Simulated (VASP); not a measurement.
# CaZrN2 (R-3m) in VASP: single point with r2SCAN

Aim: the single point of CaZrN2 with r2SCAN.

All numbers are computed with VASP 6.6.1; they aren't measurements. Logs are shortened: lines on timing, memory, paths and dates and some standing lists are left out, and cuts for length are marked.

### Step 1. The cell of the first run

Symmetry: R-3m, No. 166, trigonal system. The conventional cell has a = 3.314 Å, b = 3.314 Å, c = 16.820 Å, α = 90.00°, β = 90.00°, γ = 120.00°. Within 3.4 Å of Ca (site symmetry -3m) lie 6 N at 2.50 Å and 6 Ca at 3.31 Å and 6 Zr at 3.39 Å. Zr (site symmetry -3m) has 6 N at 2.26 Å within 3.0 Å. N (site symmetry 3m) has 3 Zr at 2.26 Å and 3 Ca at 2.50 Å and 3 N at 3.07 Å within 3.1 Å.

### Step 2. Single point, r2SCAN

Contents of POSCAR:

```
CaZrN2
1.0
    1.6570900000      0.9567200000      5.6066900000
   -1.6570900000      0.9567200000      5.6066900000
    0.0000000000     -1.9134400000      5.6066900000
Ca Zr N
1 1 2
Direct
    0.0000000000      0.0000000000      0.0000000000
    0.5000000000      0.5000000000      0.5000000000
    0.2381200000      0.2381200000      0.2381200000
    0.7618800000      0.7618800000      0.7618800000
```

Contents of INCAR.step1:

```
SYSTEM = CaZrN2
PREC = Accurate
ENCUT = 520
ISMEAR = 1
SIGMA = 0.01
LREAL = .False.
LASPH = .True.
NELM = 80
NBANDS = 24
GGA = PE
ALGO = Normal
EDIFF = 1E-4
LWAVE = .True.
LCHARG = .False.
```

Contents of INCAR.step2:

```
SYSTEM = CaZrN2
PREC = Accurate
ENCUT = 520
EDIFF = 1E-6
ISMEAR = 1
SIGMA = 0.01
LREAL = .False.
LASPH = .True.
NELM = 80
ALGO = Normal
ISIF = 2
LWAVE = .False.
LCHARG = .False.
METAGGA = R2SCAN
LMIXTAU = .True.
NBANDS = 24
ISTART = 1
```

Contents of KPOINTS:

```
regular mesh
0
Gamma
  6 6 6
  0 0 0
```

Potentials or basis: VASP PAW PBE potentials, release 64 (Ca_sv, Zr_sv, N).

Started as:

```console
$ cat potpaw_PBE.64/Ca_sv/POTCAR potpaw_PBE.64/Zr_sv/POTCAR potpaw_PBE.64/N/POTCAR > POTCAR
$ cp INCAR.step1 INCAR
$ mpirun -np 1 vasp_std > vasp.out
$ cp INCAR.step2 INCAR
$ mpirun -np 1 vasp_std > vasp.out
```

OUTCAR:

```text
SYSTEM = CaZrN2
   PREC = Accurate
   ENCUT = 520
   EDIFF = 1E-6
   ISMEAR = 1
   LREAL = .False.
   LASPH = .True.
   NELM = 80
   ISIF = 2
   METAGGA = R2SCAN
   ISTART = 1

 ion  position               nearest neighbor table
   1  0.000  0.000  0.000-   2 3.39   2 3.39   2 3.39   2 3.39   2 3.39   2 3.39
   2  0.500  0.500  0.500-   3 2.26   4 2.26   3 2.26   3 2.26   4 2.26   4 2.26   1 3.39   1 3.39
                             1 3.39   1 3.39   1 3.39   1 3.39
   3  0.238  0.238  0.238-   2 2.26   2 2.26   2 2.26
   4  0.762  0.762  0.762-   2 2.26   2 2.26   2 2.26

  LATTYP: Found a trigonal (rhomboedric) cell.
 ALAT       =     5.9242073886
 COS(alpha) =     0.8435189752

  Lattice vectors:

 A1 = (   1.6570900000,   0.9567200000,   5.6066900000)
 A2 = (  -1.6570900000,   0.9567200000,   5.6066900000)
 A3 = (   0.0000000000,  -1.9134400000,   5.6066900000)

Analysis of symmetry for initial positions (statically):
=====================================================================
 Subroutine PRICEL returns:
 Original cell was already a primitive cell.

 Routine SETGRP: Setting up the symmetry group for a
 trigonal (rhombohedral) supercell.

 Subroutine GETGRP returns: Found 12 space group operations
 (whereof 12 operations were pure point group operations)
 out of a pool of 12 trial point group operations.

The static configuration has the point symmetry D_3d.

Analysis of symmetry for dynamics (positions and initial velocities):
=====================================================================
 Subroutine PRICEL returns:
 Original cell was already a primitive cell.

 Routine SETGRP: Setting up the symmetry group for a
 trigonal (rhombohedral) supercell.

 Subroutine GETGRP returns: Found 12 space group operations
 (whereof 12 operations were pure point group operations)
 out of a pool of 12 trial point group operations.

The dynamic configuration has the point symmetry D_3d.

 Subroutine INISYM returns: Found 12 space group operations
 (whereof 12 operations are pure point group operations),
 and found     1 'primitive' translations

----------------------------------------------------------------------------------------

                                     Primitive cell

  volume of cell :      53.3321

  direct lattice vectors                    reciprocal lattice vectors
     1.657090000  0.956720000  5.606690000     0.301733762  0.174206316  0.059452785
    -1.657090000  0.956720000  5.606690000    -0.301733762  0.174206316  0.059452785
     0.000000000 -1.913440000  5.606690000     0.000000000 -0.348412632  0.059452785

  length of vectors
     5.924207389  5.924207389  5.924206731     0.353448352  0.353448352  0.353448717

  position of ions in fractional coordinates (direct lattice)
     0.000000000  0.000000000  0.000000000
     0.500000000  0.500000000  0.500000000
     0.238120000  0.238120000  0.238120000
     0.761880000  0.761880000  0.761880000

  ion indices of the primitive-cell ions
   primitive index   ion index
                 1           1
                 2           2
                 3           3
                 4           4

----------------------------------------------------------------------------------------

 KPOINTS: regular mesh

Automatic generation of k-mesh.
 Grid dimensions read from file:
 generate k-points for:    6    6    6

 Generating k-lattice:

  Cartesian coordinates                     Fractional coordinates (reciprocal lattice)
     0.050288960  0.029034386  0.009908797     0.166666667  0.000000000 -0.000000000
    -0.050288960  0.029034386  0.009908797     0.000000000  0.166666667 -0.000000000
     0.000000000 -0.058068772  0.009908797    -0.000000000 -0.000000000  0.166666667

  Length of vectors
     0.058908059  0.058908059  0.058908120

  Shift w.r.t. Gamma in fractional coordinates (k-lattice)
     0.000000000  0.000000000  0.000000000

 Subroutine IBZKPT returns following result:
 ===========================================

 Found     32 irreducible k-points:

 Following reciprocal coordinates:
            Coordinates               Weight
  0.000000  0.000000  0.000000      1.000000
  0.166667 -0.000000  0.000000      6.000000
  0.333333  0.000000  0.000000      6.000000
  0.500000  0.000000  0.000000      3.000000
  0.166667  0.166667  0.000000      6.000000
  0.333333  0.166667  0.000000     12.000000
[... 16 lines left out ...]
  0.500000  0.500000  0.166667      6.000000
 -0.333333  0.500000  0.166667     12.000000
 [... further k-points ...]
   k-points           NKPTS =     32   k-points in BZ     NKDIM =     32   number of bands    NBANDS=     24
   number of dos      NEDOS =    301   number of ions     NIONS =      4
   total plane-waves  NPLWV = 110592
   dimension x,y,z NGX =    48 NGY =   48 NGZ =   48
   dimension x,y,z NGXF=    96 NGYF=   96 NGZF=   96
   ions per type =               1   1   2
   NGX,Y,Z   is equivalent  to a cutoff of  13.47, 13.47, 13.47 a.u.
   NGXF,Y,Z  is equivalent  to a cutoff of  26.94, 26.94, 26.94 a.u.
 SYSTEM =  CaZrN2
   PREC   = accura    normal or accurate (medium, high low for compatibility)
   ISTART =      1    job   : 0-new  1-cont  2-samecut
   ICHARG =      0    charge: 1-file 2-atom 10-const
   ISPIN  =      1    spin polarized calculation?
   LNONCOLLINEAR =      F non collinear calculations
   LSORBIT =      F    spin-orbit coupling
   LASPH  =      T    aspherical Exc in radial PAW
   ENCUT  =  520.0 eV  38.22 Ry    6.18 a.u.  11.02 11.02 11.02*2*pi/ulx,y,z
   NELM   =     80;   NELMIN=  2; NELMDL=  0     # of ELM steps
   EDIFF  = 0.1E-05   stopping-criterion for ELM
   LREAL  =      F    real-space projection
   EDIFFG = 0.1E-04   stopping-criterion for IOM
   NSW    =      0    number of steps for IOM
   IBRION =     -1    ionic relax: 0-MD 1-quasi-New 2-CG
   NFREE  =      0    steps in history (QN), initial steepest desc. (CG)
   ISIF   =      2    stress and relaxation
   ISYM   =      2    0-nonsym 1-usesym 2-fastsym
   POTIM  = 0.5000    time-step for ionic-motion
   TEBEG  =    0.0;   TEEND  =   0.0 temperature during run
   PSTRESS=    0.0 pullay stress
   NELECT =      32.0000    total number of electrons
   NUPDOWN=      -1.0000    fix difference up-down
   EMIN   =  10.00;   EMAX   =-10.00  energy-range for DOS
   EFERMI =   0.00;   METHOD = LEGACY
   ISMEAR =     1;   SIGMA  =   0.01  broadening in eV -4-tet -1-fermi 0-gaus
   EFERMI_NEDOS =   21; number of points for ismear=-14 and -15
   IALGO  =     38    algorithm
   IMIX   =      4    mixing-type and parameters
     AMIX     =   0.40;   BMIX     =  1.00
     AMIX_MAG =   1.60;   BMIX_MAG =  1.00
  volume/ion in A,a.u.               =      13.33        89.98
  Fermi-wavevector in a.u.,A,eV,Ry     =   1.380793  2.609320 25.940722  1.906589
  Thomas-Fermi vector in A             =   2.505637
   LORBIT       =      0    0 simple, 1 ext, 2 COOP (PROOUT), +10 PAW based schemes
   METAGGA = R2SCAN    functional components
   LHFCALC =     F    Hartree Fock is set to
   AEXX    =    0.0000 exact exchange contribution
   IVDW    =     0    specifies the selected vdW correction
   LEPSILON=     F    determine dielectric tensor
   LRPA    =     F    only Hartree local field effects (RPA)
 non-spin polarized calculation
 Methfessel and Paxton  Order N= 1 SIGMA  =   0.01
  energy-cutoff  :      520.00
  volume of cell :       53.33
 maximum number of plane-waves:      1455
 NGX is ok and might be reduce to    48
   NGX = 21   NGY = 21   NGZ = 21

 number of electron      32.0000000 magnetization

 Free energy of the ion-electron system (eV)
  ---------------------------------------------------
  ext. energy  EPLUGINS =         0.00000000
  ---------------------------------------------------
  free energy    TOTEN  =       -55.22680629 eV

  energy without entropy =      -55.22680629  energy(sigma->0) =      -55.22680629

 E-fermi :   6.5211     XC(G=0): -12.0280

 val. band max:        6.4379070892   @ k =   0.0000   0.0000   0.0000
 cond. band min:       7.2638813075   @ k =   0.5000   0.5000   0.0000
 fundamental gap:      0.8259742183
 Fermi energy:         6.5210920737

 k-point     1 :       0.0000    0.0000    0.0000
  band No.  band energies     occupation
      1     -43.2939      2.00000
      2     -34.0585      2.00000
      3     -20.8361      2.00000
      4     -20.3210      2.00000
      5     -20.3209      2.00000
      6     -14.3490      2.00000
[... 16 lines left out ...]
     23      13.0956      0.00000
     24      13.4394      0.00000

 k-point     2 :       0.1667   -0.0000    0.0000
  band No.  band energies     occupation
      1     -43.2755      2.00000
      2     -34.0380      2.00000
      3     -20.7880      2.00000
      4     -20.5147      2.00000
      5     -20.3591      2.00000
      6     -14.3104      2.00000
[... 16 lines left out ...]
     23      13.0026      0.00000
     24      13.4321      0.00000

 k-point     3 :       0.3333    0.0000    0.0000
  band No.  band energies     occupation
      1     -43.2384      2.00000
      2     -33.9966      2.00000
      3     -20.8862      2.00000
      4     -20.6847      2.00000
      5     -20.4344      2.00000
      6     -14.5397      2.00000
[... 16 lines left out ...]
     23      13.6593      0.00000
     24      14.0821      0.00000
[... 514 lines left out ...]
 k-point    23 :       0.5000    0.5000    0.1667
  band No.  band energies     occupation
      1     -43.2383      2.00000
      2     -33.9967      2.00000
      3     -20.8897      2.00000
      4     -20.6851      2.00000
      5     -20.4348      2.00000
      6     -14.5230      2.00000
[... 16 lines left out ...]
     23      13.9650      0.00000
     24      14.3459      0.00000

 k-point    24 :      -0.3333    0.5000    0.1667
  band No.  band energies     occupation
      1     -43.2197      2.00000
      2     -33.9757      2.00000
      3     -20.9674      2.00000
      4     -20.6433      2.00000
      5     -20.5737      2.00000
      6     -14.5944      2.00000
[... 16 lines left out ...]
     23      14.3952      0.00000
     24      14.5831      0.00000

 [... further k-points ...]

------------------------ aborting loop because EDIFF is reached ----------------------------------------

  FORCE on cell =-STRESS in cart. coord.  units (eV):
  Direction    XX          YY          ZZ          XY          YZ          ZX
  --------------------------------------------------------------------------------------
  -------------------------------------------------------------------------------------
  Total        0.0009087      0.0009087     -0.0124725      0.0000000      0.0000000      0.0000000
  in kB        0.0272991      0.0272990     -0.3746926      0.0000000      0.0000000      0.0000000
  external PRESSURE =      -0.1066982 kB  Pullay stress =       0.0000000 kB

 VOLUME and BASIS-vectors are now :
 -----------------------------------------------------------------------------
  energy-cutoff  :      520.00
  volume of cell :       53.33
      direct lattice vectors                 reciprocal lattice vectors
     1.657090000  0.956720000  5.606690000     0.301733762  0.174206316  0.059452785
    -1.657090000  0.956720000  5.606690000    -0.301733762  0.174206316  0.059452785
     0.000000000 -1.913440000  5.606690000     0.000000000 -0.348412632  0.059452785

 POSITION                                       TOTAL-FORCE (eV/Angst)
 -----------------------------------------------------------------------------------
      0.00000      0.00000      0.00000         0.000000      0.000000     -0.000000
      0.00000      0.00000      8.41004         0.000000      0.000000      0.000000
      0.00000      0.00000      4.00520        -0.000000     -0.000000     -0.007038
      0.00000      0.00000     12.81487        -0.000000      0.000000      0.007038
 -----------------------------------------------------------------------------------
    total drift:                                0.000000      0.000000     -0.000000

  FREE ENERGIE OF THE ION-ELECTRON SYSTEM (eV)
  ---------------------------------------------------
  free  energy   TOTEN  =       -55.2268062873 eV

  energy  without entropy=      -55.2268062873  energy(sigma->0) =      -55.22680629
```

Run time: 6.2 min. Hardware: 1 thread of Intel Xeon Platinum 8259CL at 2.50GHz (Skylake/Cascade Lake), shared host; peak memory 0.38 GiB.

Results:

| Item | Value |
| --- | --- |
| Free energy | -55.2268 eV |
| Pressure | 0.0 GPa |
| Largest force | 0.007 eV/Å |
| Band gap on the k mesh | 0.83 eV (least direct gap 1.47 eV) |

Forces in eV/Å, atoms in the order of the input:
```
Ca   0.000  0.000  0.000
Zr   0.000  0.000  0.000
N    0.000  0.000 -0.007
N    0.000  0.000  0.007
```

Caveat: the PAW data sets were made with another functional, which shifts forces and pressure a little. A k mesh can miss the band edges.
